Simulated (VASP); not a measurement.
# BeAu (P2_13) in VASP: single point with r2SCAN

Aim: the single point of BeAu with r2SCAN.

Program: VASP 6.6.1. These are calculated values, not measurements. Logs are shortened: lines on timing, memory, paths and dates and some standing lists are left out, and cuts for length are marked.

## (1) The cell of the first run

It takes space group P2_13 (No. 198, cubic). Conventional cell: a = 4.778 Å, b = 4.778 Å, c = 4.778 Å, α = 90.00°, β = 90.00°, γ = 90.00°. Within 3.4 Å of Be (site symmetry 3) lie 7 Au at 2.55 to 2.56 Å and 6 Be at 2.95 Å. Au (site symmetry 3) has 7 Be at 2.55 to 2.56 Å and 6 Au at 2.95 Å within 3.4 Å.

## (2) Single point, r2SCAN

POSCAR reads:

```
BeAu
1.0
    4.7777984900      0.0000000000      0.0000000000
    0.0000000000      4.7777984900      0.0000000000
    0.0000000000      0.0000000000      4.7777984900
Be Au
4 4
Direct
    0.8458497931      0.8458497931      0.8458497931
    0.6541502069      0.1541502069      0.3458497931
    0.3458497931      0.6541502069      0.1541502069
    0.1541502069      0.3458497931      0.6541502069
    0.1539099156      0.1539099156      0.1539099156
    0.3460900844      0.8460900844      0.6539099156
    0.6539099156      0.3460900844      0.8460900844
    0.8460900844      0.6539099156      0.3460900844
```

INCAR.step1 reads:

```
SYSTEM = BeAu
ALGO = Normal
EDIFF = 1E-4
ENCUT = 520
GGA = PE
ISMEAR = -1
LASPH = .True.
LCHARG = .False.
LREAL = .False.
LWAVE = .True.
NBANDS = 36
NELM = 60
PREC = Accurate
SIGMA = 0.1
```

INCAR.step2 reads:

```
SYSTEM = BeAu
ALGO = Normal
EDIFF = 1E-6
ENCUT = 520
ISIF = 2
ISMEAR = -1
ISTART = 1
LASPH = .True.
LCHARG = .True.
LELF = .True.
LMIXTAU = .True.
LREAL = .False.
LVHAR = .True.
LWAVE = .False.
METAGGA = R2SCAN
NBANDS = 36
NELM = 60
PREC = Accurate
SIGMA = 0.1
```

KPOINTS reads:

```
k-points
0
Gamma
  7 7 7
  0 0 0
```

Potentials or basis: VASP PAW PBE potentials, release 64 (Be, Au).

Command:

```bash
cat potpaw_PBE.64/Be/POTCAR potpaw_PBE.64/Au/POTCAR > POTCAR
cp INCAR.step1 INCAR
mpirun -np 1 vasp_std > vasp.out
cp INCAR.step2 INCAR
mpirun -np 1 vasp_std > vasp.out
```

OUTCAR:

```text
SYSTEM = BeAu
   EDIFF = 1E-6
   ENCUT = 520
   ISIF = 2
   ISMEAR = -1
   ISTART = 1
   LASPH = .True.
   LREAL = .False.
   METAGGA = R2SCAN
   NELM = 60
   PREC = Accurate

 ion  position               nearest neighbor table
   1  0.846  0.846  0.846-   5 2.55   6 2.56   7 2.56   8 2.56   7 2.56   8 2.56   6 2.56
   2  0.654  0.154  0.346-   6 2.55   5 2.56   7 2.56   8 2.56   7 2.56   8 2.56   5 2.56
   3  0.346  0.654  0.154-   7 2.55   6 2.56   5 2.56   8 2.56   8 2.56   6 2.56   5 2.56
   4  0.154  0.346  0.654-   8 2.55   6 2.56   7 2.56   5 2.56   6 2.56   5 2.56   7 2.56
   5  0.154  0.154  0.154-   1 2.55   2 2.56   3 2.56   4 2.56   3 2.56   4 2.56   2 2.56   6 2.95
                             7 2.95   8 2.95   6 2.95   8 2.95   7 2.95
   6  0.346  0.846  0.654-   2 2.55   1 2.56   3 2.56   4 2.56   3 2.56   4 2.56   1 2.56   8 2.95
                             5 2.95   5 2.95   7 2.95   7 2.95   8 2.95
   7  0.654  0.346  0.846-   3 2.55   2 2.56   1 2.56   4 2.56   4 2.56   2 2.56   1 2.56   8 2.95
                             5 2.95   8 2.95   6 2.95   6 2.95   5 2.95
   8  0.846  0.654  0.346-   4 2.55   2 2.56   3 2.56   1 2.56   2 2.56   1 2.56   3 2.56   7 2.95
                             5 2.95   7 2.95   5 2.95   6 2.95   6 2.95

  LATTYP: Found a simple cubic cell.
 ALAT       =     4.7777984900

  Lattice vectors:

 A1 = (   4.7777984900,   0.0000000000,   0.0000000000)
 A2 = (   0.0000000000,   4.7777984900,   0.0000000000)
 A3 = (   0.0000000000,   0.0000000000,   4.7777984900)

Analysis of symmetry for initial positions (statically):
=====================================================================
 Subroutine PRICEL returns:
 Original cell was already a primitive cell.

 Routine SETGRP: Setting up the symmetry group for a
 simple cubic supercell.

 Subroutine GETGRP returns: Found 12 space group operations
 (whereof  3 operations were pure point group operations)
 out of a pool of 48 trial point group operations.

The static configuration has the point symmetry C_3 .
 The point group associated with its full space group is T   .

Analysis of symmetry for dynamics (positions and initial velocities):
=====================================================================
 Subroutine PRICEL returns:
 Original cell was already a primitive cell.

 Routine SETGRP: Setting up the symmetry group for a
 simple cubic supercell.

 Subroutine GETGRP returns: Found 12 space group operations
 (whereof  3 operations were pure point group operations)
 out of a pool of 48 trial point group operations.

The dynamic configuration has the point symmetry C_3 .
 The point group associated with its full space group is T   .

 Subroutine INISYM returns: Found 12 space group operations
 (whereof  3 operations are pure point group operations),
 and found     1 'primitive' translations

----------------------------------------------------------------------------------------

                                     Primitive cell

  volume of cell :     109.0645

  direct lattice vectors                    reciprocal lattice vectors
     4.777798490  0.000000000  0.000000000     0.209301418  0.000000000  0.000000000
     0.000000000  4.777798490  0.000000000     0.000000000  0.209301418  0.000000000
     0.000000000  0.000000000  4.777798490     0.000000000  0.000000000  0.209301418

  length of vectors
     4.777798490  4.777798490  4.777798490     0.209301418  0.209301418  0.209301418

  position of ions in fractional coordinates (direct lattice)
     0.845849793  0.845849793  0.845849793
     0.654150207  0.154150207  0.345849793
     0.345849793  0.654150207  0.154150207
     0.154150207  0.345849793  0.654150207
     0.153909916  0.153909916  0.153909916
     0.346090084  0.846090084  0.653909916
     0.653909916  0.346090084  0.846090084
     0.846090084  0.653909916  0.346090084

  ion indices of the primitive-cell ions
   primitive index   ion index
                 1           1
                 2           2
                 3           3
                 4           4
                 5           5
                 6           6
                 7           7
                 8           8

----------------------------------------------------------------------------------------

 KPOINTS: k-points

Automatic generation of k-mesh.
 Grid dimensions read from file:
 generate k-points for:    7    7    7

 Generating k-lattice:

  Cartesian coordinates                     Fractional coordinates (reciprocal lattice)
     0.029900203  0.000000000  0.000000000     0.142857143  0.000000000  0.000000000
     0.000000000  0.029900203  0.000000000     0.000000000  0.142857143  0.000000000
     0.000000000  0.000000000  0.029900203     0.000000000  0.000000000  0.142857143

  Length of vectors
     0.029900203  0.029900203  0.029900203

  Shift w.r.t. Gamma in fractional coordinates (k-lattice)
     0.000000000  0.000000000  0.000000000

 Subroutine IBZKPT returns following result:
 ===========================================

 Found     24 irreducible k-points:

 Following reciprocal coordinates:
            Coordinates               Weight
  0.000000  0.000000  0.000000      1.000000
  0.142857  0.000000  0.000000      6.000000
  0.285714  0.000000  0.000000      6.000000
  0.428571  0.000000  0.000000      6.000000
  0.142857  0.142857  0.000000     12.000000
  0.285714  0.142857  0.000000     12.000000
[... 16 lines left out ...]
  0.428571  0.428571  0.285714     24.000000
  0.428571  0.428571  0.428571      8.000000
   k-points           NKPTS =     24   k-points in BZ     NKDIM =     24   number of bands    NBANDS=     36
   number of dos      NEDOS =    301   number of ions     NIONS =      8
   total plane-waves  NPLWV =  46656
   dimension x,y,z NGX =    36 NGY =   36 NGZ =   36
   dimension x,y,z NGXF=    72 NGYF=   72 NGZF=   72
   ions per type =               4   4
   NGX,Y,Z   is equivalent  to a cutoff of  12.53, 12.53, 12.53 a.u.
   NGXF,Y,Z  is equivalent  to a cutoff of  25.05, 25.05, 25.05 a.u.
 SYSTEM =  BeAu
   PREC   = accura    normal or accurate (medium, high low for compatibility)
   ISTART =      1    job   : 0-new  1-cont  2-samecut
   ICHARG =      0    charge: 1-file 2-atom 10-const
   ISPIN  =      1    spin polarized calculation?
   LNONCOLLINEAR =      F non collinear calculations
   LSORBIT =      F    spin-orbit coupling
   LASPH  =      T    aspherical Exc in radial PAW
   ENCUT  =  520.0 eV  38.22 Ry    6.18 a.u.   8.88  8.88  8.88*2*pi/ulx,y,z
   NELM   =     60;   NELMIN=  2; NELMDL=  0     # of ELM steps
   EDIFF  = 0.1E-05   stopping-criterion for ELM
   LREAL  =      F    real-space projection
   EDIFFG = 0.1E-04   stopping-criterion for IOM
   NSW    =      0    number of steps for IOM
   IBRION =     -1    ionic relax: 0-MD 1-quasi-New 2-CG
   NFREE  =      0    steps in history (QN), initial steepest desc. (CG)
   ISIF   =      2    stress and relaxation
   ISYM   =      2    0-nonsym 1-usesym 2-fastsym
   POTIM  = 0.5000    time-step for ionic-motion
   TEBEG  =    0.0;   TEEND  =   0.0 temperature during run
   PSTRESS=    0.0 pullay stress
   NELECT =      52.0000    total number of electrons
   NUPDOWN=      -1.0000    fix difference up-down
   EMIN   =  10.00;   EMAX   =-10.00  energy-range for DOS
   EFERMI =   0.00;   METHOD = LEGACY
   ISMEAR =    -1;   SIGMA  =   0.10  broadening in eV -4-tet -1-fermi 0-gaus
   EFERMI_NEDOS =   21; number of points for ismear=-14 and -15
   IALGO  =     38    algorithm
   IMIX   =      4    mixing-type and parameters
     AMIX     =   0.40;   BMIX     =  1.00
     AMIX_MAG =   1.60;   BMIX_MAG =  1.00
  volume/ion in A,a.u.               =      13.63        92.00
  Fermi-wavevector in a.u.,A,eV,Ry     =   1.278934  2.416835 22.254669  1.635672
  Thomas-Fermi vector in A             =   2.411448
   LORBIT       =      0    0 simple, 1 ext, 2 COOP (PROOUT), +10 PAW based schemes
   METAGGA = R2SCAN    functional components
   LHFCALC =     F    Hartree Fock is set to
   AEXX    =    0.0000 exact exchange contribution
   IVDW    =     0    specifies the selected vdW correction
   LEPSILON=     F    determine dielectric tensor
   LRPA    =     F    only Hartree local field effects (RPA)
 non-spin polarized calculation
  energy-cutoff  :      520.00
  volume of cell :      109.06
 maximum number of plane-waves:      2964
   NGX = 17   NGY = 17   NGZ = 17

 number of electron      52.0000010 magnetization

 Free energy of the ion-electron system (eV)
  ---------------------------------------------------
  ext. energy  EPLUGINS =         0.00000000
  ---------------------------------------------------
  free energy    TOTEN  =      -220.72656102 eV

  energy without entropy =     -220.65749215  energy(sigma->0) =     -220.69202659

 E-fermi :   8.0845     XC(G=0): -12.5665

 val. band max:        8.0752979523   @ k =   0.2857   0.1429   0.0000
 cond. band min:       8.0871493612   @ k =   0.4286   0.4286   0.2857
 fundamental gap:      0.0118514089
 Fermi energy:         8.0845232629

 k-point     1 :       0.0000    0.0000    0.0000
  band No.  band energies     occupation
      1      -2.7588      2.00000
      2       0.7526      2.00000
      3       0.7526      2.00000
      4       0.7526      2.00000
      5       1.5313      2.00000
      6       1.5313      2.00000
[... 28 lines left out ...]
     35      13.4602      0.00000
     36      14.4124      0.00000

 k-point     2 :       0.1429    0.0000    0.0000
  band No.  band energies     occupation
      1      -2.6054      2.00000
      2       0.6424      2.00000
      3       0.7593      2.00000
      4       0.7711      2.00000
      5       1.4430      2.00000
      6       1.4683      2.00000
[... 28 lines left out ...]
     35      14.0122      0.00000
     36      14.5036      0.00000
[... 817 lines left out ...]
     35      15.5511      0.00000
     36      15.7799      0.00000

 k-point    24 :       0.4286    0.4286    0.4286
  band No.  band energies     occupation
      1       0.1840      2.00000
      2       0.3523      2.00000
      3       0.5799      2.00000
      4       0.6111      2.00000
      5       1.5072      2.00000
      6       1.5601      2.00000
[... 28 lines left out ...]
     35      15.6586      0.00000
     36      15.6972      0.00000

------------------------ aborting loop because EDIFF is reached ----------------------------------------

  FORCE on cell =-STRESS in cart. coord.  units (eV):
  Direction    XX          YY          ZZ          XY          YZ          ZX
  --------------------------------------------------------------------------------------
  -------------------------------------------------------------------------------------
  Total       -5.4569806     -5.4569806     -5.4569806      0.0000000     -0.0000000      0.0000000
  in kB      -80.1640229    -80.1640229    -80.1640229      0.0000000     -0.0000000      0.0000000
  external PRESSURE =     -80.1640229 kB  Pullay stress =       0.0000000 kB

 VOLUME and BASIS-vectors are now :
 -----------------------------------------------------------------------------
  energy-cutoff  :      520.00
  volume of cell :      109.06
      direct lattice vectors                 reciprocal lattice vectors
     4.777798490  0.000000000  0.000000000     0.209301418  0.000000000  0.000000000
     0.000000000  4.777798490  0.000000000     0.000000000  0.209301418  0.000000000
     0.000000000  0.000000000  4.777798490     0.000000000  0.000000000  0.209301418

 POSITION                                       TOTAL-FORCE (eV/Angst)
 -----------------------------------------------------------------------------------
      4.04130      4.04130      4.04130        -0.000151     -0.000151     -0.000151
      3.12540      0.73650      1.65240         0.000151      0.000151     -0.000151
      1.65240      3.12540      0.73650        -0.000151      0.000151      0.000151
      0.73650      1.65240      3.12540         0.000151     -0.000151      0.000151
      0.73535      0.73535      0.73535        -0.006778     -0.006778     -0.006778
      1.65355      4.04245      3.12425         0.006778      0.006778     -0.006778
      3.12425      1.65355      4.04245        -0.006778      0.006778      0.006778
      4.04245      3.12425      1.65355         0.006778     -0.006778      0.006778
 -----------------------------------------------------------------------------------
    total drift:                                0.000000      0.000000     -0.000000

  FREE ENERGIE OF THE ION-ELECTRON SYSTEM (eV)
  ---------------------------------------------------
  free  energy   TOTEN  =      -220.7265610193 eV

  energy  without entropy=     -220.6574921544  energy(sigma->0) =     -220.69202659
```

It took 2.9 min on 1 thread of Intel Xeon Platinum 8375C at 2.90GHz (Ice Lake), shared host; peak memory 0.25 GiB.

Results:

```yaml
Free_energy: -220.7266 eV
Pressure: -8.0 GPa
Largest_force: 0.012 eV/Å
Band_gap_on_the_k_mesh: zero (bands 26 and 27 overlap by 1.45 eV)
```

Forces in eV/Å, atoms in the order of the input:
```
Be   0.000  0.000  0.000
Be   0.000  0.000  0.000
Be   0.000  0.000  0.000
Be   0.000  0.000  0.000
Au  -0.007 -0.007 -0.007
Au   0.007  0.007 -0.007
Au  -0.007  0.007  0.007
Au   0.007 -0.007  0.007
```

Caveat: the cell stands under tension; the PAW data sets were made with another functional, which shifts forces and pressure a little; spin-orbit coupling is left out, which moves the levels of the heavy elements.
